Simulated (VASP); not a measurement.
# Ni3Hg (P1) in VASP: reference runs

Aim: a first look at Ni3Hg with PBE, on the cell as given.

All numbers are computed with VASP 6.6.1; they aren't measurements. Logs are shortened: lines on timing, memory, paths and dates and some standing lists are left out, and cuts for length are marked.

## Step 1: The undisturbed crystal

The typed cell holds 4 atoms: a = 3.745 Å, b = 3.745 Å, c = 3.745 Å, α = 90.00°, β = 90.00°, γ = 90.00°.

The cell comes from a database or a generator and needn't be the stable form of this composition.

## Step 2: Single point, PBE, collinear spin, ferromagnetic start (all Ni atoms moved 0.2 Å in one direction)

File INCAR:

```
PREC = Accurate ; ENCUT = 520
EDIFF = 1E-7 ; ISMEAR = -1
SIGMA = 0.05 ; LREAL = F
LASPH = T ; NELM = 100
ALGO = Normal ; ISIF = 2
LWAVE = F ; LCHARG = F
ISPIN = 2 ; MAGMOM = 1 1 1 0
LORBIT = 11 ; LMAXMIX = 4
GGA = PE ; NBANDS = 33
```

File KPOINTS:

```
Automatic mesh
0
Gamma
  7 7 7
```

File POSCAR:

```
Ni3Hg
1.0
    3.7449110000      0.0000000000      0.0000000000
    0.0000000000      3.7449110000      0.0000000000
    0.0000000000      0.0000000000      3.7449110000
Ni Hg
3 1
Direct
    0.9933987000      0.4888431200      0.4968049800
    0.4933987000      0.9888431200      0.4968049800
    0.4933987000      0.4888431200      0.9968049800
    0.0198038900      0.0334706400      0.0095850600
```

Potentials or basis: VASP PAW PBE potentials, release 64 (Ni, Hg).

Command:

```
$ cat potpaw_PBE.64/Ni/POTCAR potpaw_PBE.64/Hg/POTCAR > POTCAR
$ mpirun -np 1 vasp_std > vasp.out
```

OUTCAR:

```text
PREC = Accurate
   ENCUT = 520
   EDIFF = 1E-7
   ISMEAR = -1
   LREAL = F
   LASPH = T
   NELM = 100
   ISIF = 2
   ISPIN = 2
   LORBIT = 11
   GGA = PE

 ion  position               nearest neighbor table
   1  0.993  0.489  0.497-   4 2.50   4 2.57   3 2.65   2 2.65   3 2.65   2 2.65   2 2.65   3 2.65
                             3 2.65   2 2.65   4 2.74   4 2.80
   2  0.493  0.989  0.497-   4 2.55   4 2.62   3 2.65   1 2.65   3 2.65   1 2.65   3 2.65   3 2.65
                             1 2.65   1 2.65   4 2.69   4 2.76
   3  0.493  0.489  0.997-   4 2.46   4 2.61   2 2.65   1 2.65   1 2.65   2 2.65   2 2.65   2 2.65
                             1 2.65   1 2.65   4 2.70   4 2.84
   4  0.020  0.033  0.010-   3 2.46   1 2.50   2 2.55   1 2.57   3 2.61   2 2.62   2 2.69   3 2.70
                             1 2.74   2 2.76   1 2.80   3 2.84

  LATTYP: Found a simple cubic cell.
 ALAT       =     3.7449110000

  Lattice vectors:

 A1 = (   3.7449110000,   0.0000000000,   0.0000000000)
 A2 = (   0.0000000000,   3.7449110000,   0.0000000000)
 A3 = (   0.0000000000,   0.0000000000,   3.7449110000)

Analysis of symmetry for initial positions (statically):
=====================================================================
 Subroutine PRICEL returns:
 Original cell was already a primitive cell.

 Routine SETGRP: Setting up the symmetry group for a
 simple cubic supercell.

 Subroutine GETGRP returns: Found  1 space group operations
 (whereof  1 operations were pure point group operations)
 out of a pool of 48 trial point group operations.

The static configuration has the point symmetry C_1 .

Analysis of symmetry for dynamics (positions and initial velocities):
=====================================================================
 Subroutine PRICEL returns:
 Original cell was already a primitive cell.

 Routine SETGRP: Setting up the symmetry group for a
 simple cubic supercell.

 Subroutine GETGRP returns: Found  1 space group operations
 (whereof  1 operations were pure point group operations)
 out of a pool of 48 trial point group operations.

The dynamic configuration has the point symmetry C_1 .

Analysis of structural, dynamic, and magnetic symmetry:
=====================================================================
 Subroutine PRICEL returns:
 Original cell was already a primitive cell.

 Routine SETGRP: Setting up the symmetry group for a
 simple cubic supercell.

 Subroutine GETGRP returns: Found  1 space group operations
 (whereof  1 operations were pure point group operations)
 out of a pool of 48 trial point group operations.

The overall configuration has the point symmetry C_1 .

 Subroutine INISYM returns: Found  1 space group operations
 (whereof  1 operations are pure point group operations),
 and found     1 'primitive' translations

----------------------------------------------------------------------------------------

                                     Primitive cell

  volume of cell :      52.5200

  direct lattice vectors                    reciprocal lattice vectors
     3.744911000  0.000000000  0.000000000     0.267029043  0.000000000  0.000000000
     0.000000000  3.744911000  0.000000000     0.000000000  0.267029043  0.000000000
     0.000000000  0.000000000  3.744911000     0.000000000  0.000000000  0.267029043

  length of vectors
     3.744911000  3.744911000  3.744911000     0.267029043  0.267029043  0.267029043

  position of ions in fractional coordinates (direct lattice)
     0.993398700  0.488843120  0.496804980
     0.493398700  0.988843120  0.496804980
     0.493398700  0.488843120  0.996804980
     0.019803890  0.033470640  0.009585060

  ion indices of the primitive-cell ions
   primitive index   ion index
                 1           1
                 2           2
                 3           3
                 4           4

----------------------------------------------------------------------------------------

 KPOINTS: Automatic mesh

Automatic generation of k-mesh.
 Grid dimensions read from file:
 generate k-points for:    7    7    7

 Generating k-lattice:

  Cartesian coordinates                     Fractional coordinates (reciprocal lattice)
     0.038147006  0.000000000  0.000000000     0.142857143  0.000000000  0.000000000
     0.000000000  0.038147006  0.000000000     0.000000000  0.142857143  0.000000000
     0.000000000  0.000000000  0.038147006     0.000000000  0.000000000  0.142857143

  Length of vectors
     0.038147006  0.038147006  0.038147006

  Shift w.r.t. Gamma in fractional coordinates (k-lattice)
     0.000000000  0.000000000  0.000000000

 Subroutine IBZKPT returns following result:
 ===========================================

 Found    172 irreducible k-points:

 Following reciprocal coordinates:
            Coordinates               Weight
  0.000000  0.000000  0.000000      1.000000
  0.142857  0.000000  0.000000      2.000000
  0.000000  0.142857  0.000000      2.000000
  0.000000  0.000000  0.142857      2.000000
  0.285714  0.000000  0.000000      2.000000
  0.000000  0.285714  0.000000      2.000000
[... 16 lines left out ...]
  0.000000 -0.285714  0.142857      2.000000
 -0.142857  0.000000  0.285714      2.000000
 [... further k-points ...]
   k-points           NKPTS =    172   k-points in BZ     NKDIM =    172   number of bands    NBANDS=     33
   number of dos      NEDOS =    301   number of ions     NIONS =      4
   total plane-waves  NPLWV =  21952
   dimension x,y,z NGX =    28 NGY =   28 NGZ =   28
   dimension x,y,z NGXF=    56 NGYF=   56 NGZF=   56
   ions per type =               3   1
   NGX,Y,Z   is equivalent  to a cutoff of  12.43, 12.43, 12.43 a.u.
   NGXF,Y,Z  is equivalent  to a cutoff of  24.86, 24.86, 24.86 a.u.
 SYSTEM =  unknown system
   PREC   = accura    normal or accurate (medium, high low for compatibility)
   ISTART =      0    job   : 0-new  1-cont  2-samecut
   ICHARG =      2    charge: 1-file 2-atom 10-const
   ISPIN  =      2    spin polarized calculation?
   LNONCOLLINEAR =      F non collinear calculations
   LSORBIT =      F    spin-orbit coupling
   LASPH  =      T    aspherical Exc in radial PAW
   ENCUT  =  520.0 eV  38.22 Ry    6.18 a.u.   6.96  6.96  6.96*2*pi/ulx,y,z
   NELM   =    100;   NELMIN=  2; NELMDL= -5     # of ELM steps
   EDIFF  = 0.1E-06   stopping-criterion for ELM
   LREAL  =      F    real-space projection
   EDIFFG = 0.1E-05   stopping-criterion for IOM
   NSW    =      0    number of steps for IOM
   IBRION =     -1    ionic relax: 0-MD 1-quasi-New 2-CG
   NFREE  =      0    steps in history (QN), initial steepest desc. (CG)
   ISIF   =      2    stress and relaxation
   ISYM   =      2    0-nonsym 1-usesym 2-fastsym
   POTIM  = 0.5000    time-step for ionic-motion
   TEBEG  =    0.0;   TEEND  =   0.0 temperature during run
   PSTRESS=    0.0 pullay stress
   NELECT =      42.0000    total number of electrons
   NUPDOWN=      -1.0000    fix difference up-down
   EMIN   =  10.00;   EMAX   =-10.00  energy-range for DOS
   EFERMI =   0.00;   METHOD = LEGACY
   ISMEAR =    -1;   SIGMA  =   0.05  broadening in eV -4-tet -1-fermi 0-gaus
   EFERMI_NEDOS =   21; number of points for ismear=-14 and -15
   IALGO  =     38    algorithm
   IMIX   =      4    mixing-type and parameters
     AMIX     =   0.40;   BMIX     =  1.00
     AMIX_MAG =   1.60;   BMIX_MAG =  1.00
  volume/ion in A,a.u.               =      13.13        88.61
  Fermi-wavevector in a.u.,A,eV,Ry     =   1.519555  2.871543 31.416498  2.309047
  Thomas-Fermi vector in A             =   2.628525
   LORBIT       =     11    0 simple, 1 ext, 2 COOP (PROOUT), +10 PAW based schemes
   GGA     = PE    functional components
   LHFCALC =     F    Hartree Fock is set to
   AEXX    =    0.0000 exact exchange contribution
   IVDW    =     0    specifies the selected vdW correction
   LEPSILON=     F    determine dielectric tensor
   LRPA    =     F    only Hartree local field effects (RPA)
 spin polarized calculation
  energy-cutoff  :      520.00
  volume of cell :       52.52
 maximum number of plane-waves:      1422
   NGX = 13   NGY = 13   NGZ = 13

 number of electron      42.0000021 magnetization       1.0803300

 Free energy of the ion-electron system (eV)
  ---------------------------------------------------
  ext. energy  EPLUGINS =         0.00000000
  ---------------------------------------------------
  free energy    TOTEN  =       -15.52214336 eV

  energy without entropy =      -15.48671075  energy(sigma->0) =      -15.50442705

 E-fermi :   7.2933     XC(G=0): -12.7407

 val. band max:        7.2873751439   @ k =   0.0000   0.1429   0.0000
 cond. band min:       7.2970050375   @ k =   0.0000   0.1429   0.0000
 fundamental gap:      0.0096298936
 Fermi energy:         7.2933462153

 spin component 1

 k-point     1 :       0.0000    0.0000    0.0000
  band No.  band energies     occupation
      1      -2.4217      1.00000
      2      -0.9328      1.00000
      3      -0.9256      1.00000
      4      -0.3439      1.00000
      5      -0.3397      1.00000
      6      -0.3314      1.00000
[... 853 lines left out ...]
     32      20.1178      0.00000
     33      20.5593      0.00000

 [... further k-points ...]

 spin component 2

 k-point     1 :       0.0000    0.0000    0.0000
  band No.  band energies     occupation
      1      -2.4345      1.00000
      2      -0.9250      1.00000
      3      -0.9176      1.00000
      4      -0.3297      1.00000
      5      -0.3254      1.00000
      6      -0.3170      1.00000
[... 853 lines left out ...]
     32      20.1490      0.00000
     33      20.5911      0.00000

 [... further k-points ...]

------------------------ aborting loop because EDIFF is reached ----------------------------------------

  FORCE on cell =-STRESS in cart. coord.  units (eV):
  Direction    XX          YY          ZZ          XY          YZ          ZX
  --------------------------------------------------------------------------------------
  -------------------------------------------------------------------------------------
  Total        1.4639033      1.4617150      1.4399143      0.4341875      0.2008823      0.1058706
  in kB       44.6579170     44.5911617     43.9261085     13.2453494      6.1281269      3.2296944
  external PRESSURE =      44.3917291 kB  Pullay stress =       0.0000000 kB

 VOLUME and BASIS-vectors are now :
 -----------------------------------------------------------------------------
  energy-cutoff  :      520.00
  volume of cell :       52.52
      direct lattice vectors                 reciprocal lattice vectors
     3.744911000  0.000000000  0.000000000     0.267029043  0.000000000  0.000000000
     0.000000000  3.744911000  0.000000000     0.000000000  0.267029043  0.000000000
     0.000000000  0.000000000  3.744911000     0.000000000  0.000000000  0.267029043

 POSITION                                       TOTAL-FORCE (eV/Angst)
 -----------------------------------------------------------------------------------
      3.72019      1.83067      1.86049        -0.088205      1.039996      0.341615
      1.84773      3.70313      1.86049         0.595722     -0.130000      0.300753
      1.84773      1.83067      3.73295         0.715585      1.099797     -0.045405
      0.07416      0.12534      0.03590        -1.223102     -2.009793     -0.596964
 -----------------------------------------------------------------------------------
    total drift:                               -0.000866      0.001055      0.000192

  FREE ENERGIE OF THE ION-ELECTRON SYSTEM (eV)
  ---------------------------------------------------
  free  energy   TOTEN  =       -15.5221433575 eV

  energy  without entropy=      -15.4867107465  energy(sigma->0) =      -15.50442705

 total charge

# of ion       s       p       d       tot
------------------------------------------
    1        0.420   0.390   8.389   9.199
    2        0.417   0.385   8.384   9.186
    3        0.421   0.392   8.391   9.204
    4        0.824   0.657   9.284  10.764
--------------------------------------------------
tot          2.082   1.823  34.447  38.353

 magnetization (x)

# of ion       s       p       d       tot
------------------------------------------
    1       -0.001  -0.007   0.382   0.374
    2       -0.001  -0.007   0.388   0.380
    3       -0.001  -0.007   0.380   0.372
    4        0.000  -0.016   0.004  -0.011
--------------------------------------------------
tot         -0.003  -0.036   1.154   1.115
```

It took 7.3 min on 1 thread of Intel Xeon Platinum 8488C (Sapphire Rapids), shared host; peak memory 0.49 GiB.

Results:

- Free energy: -15.5221 eV
- Pressure: 4.4 GPa
- Largest force: 2.427 eV/Å
- Band gap on the k mesh: none (metal or under the smearing width)
- Net moment: 1.08 μB per cell
- Site moments: Ni +0.37, +0.38; Hg -0.01 μB
- Valence electrons inside the program's atomic spheres: Ni 9.20, 9.19; Hg 10.76

Forces on the atoms (eV/Å):
```
Ni  -0.088  1.040  0.342
Ni   0.596 -0.130  0.301
Ni   0.716  1.100 -0.045
Hg  -1.223 -2.010 -0.597
```

Levels at points of the mesh, in eV from the Fermi level:
Spin up:
```
           k point  band 18  band 19  band 20  band 21  band 22  band 23  band 24  band 25  band 26  band 27
(0.00, 0.00, 0.00)    -0.36    -0.26    -0.25    -0.25     1.45     1.49     1.59     6.17     7.88     7.97
```
Spin down:
| k point | band 16 | band 17 | band 18 | band 19 | band 20 | band 21 | band 22 | band 23 | band 24 | band 25 |
| --- | --- | --- | --- | --- | --- | --- | --- | --- | --- | --- |
| (0.00, 0.00, 0.00) | -0.28 | -0.26 | 0.03 | 0.29 | 0.30 | 0.31 | 1.44 | 1.48 | 1.58 | 6.27 |

Caveat: forces of over 1 eV/Å show positions far from the minimum, so gaps and moduli don't describe the material at rest. The run has no spin-orbit coupling, so splittings on Hg are missing.
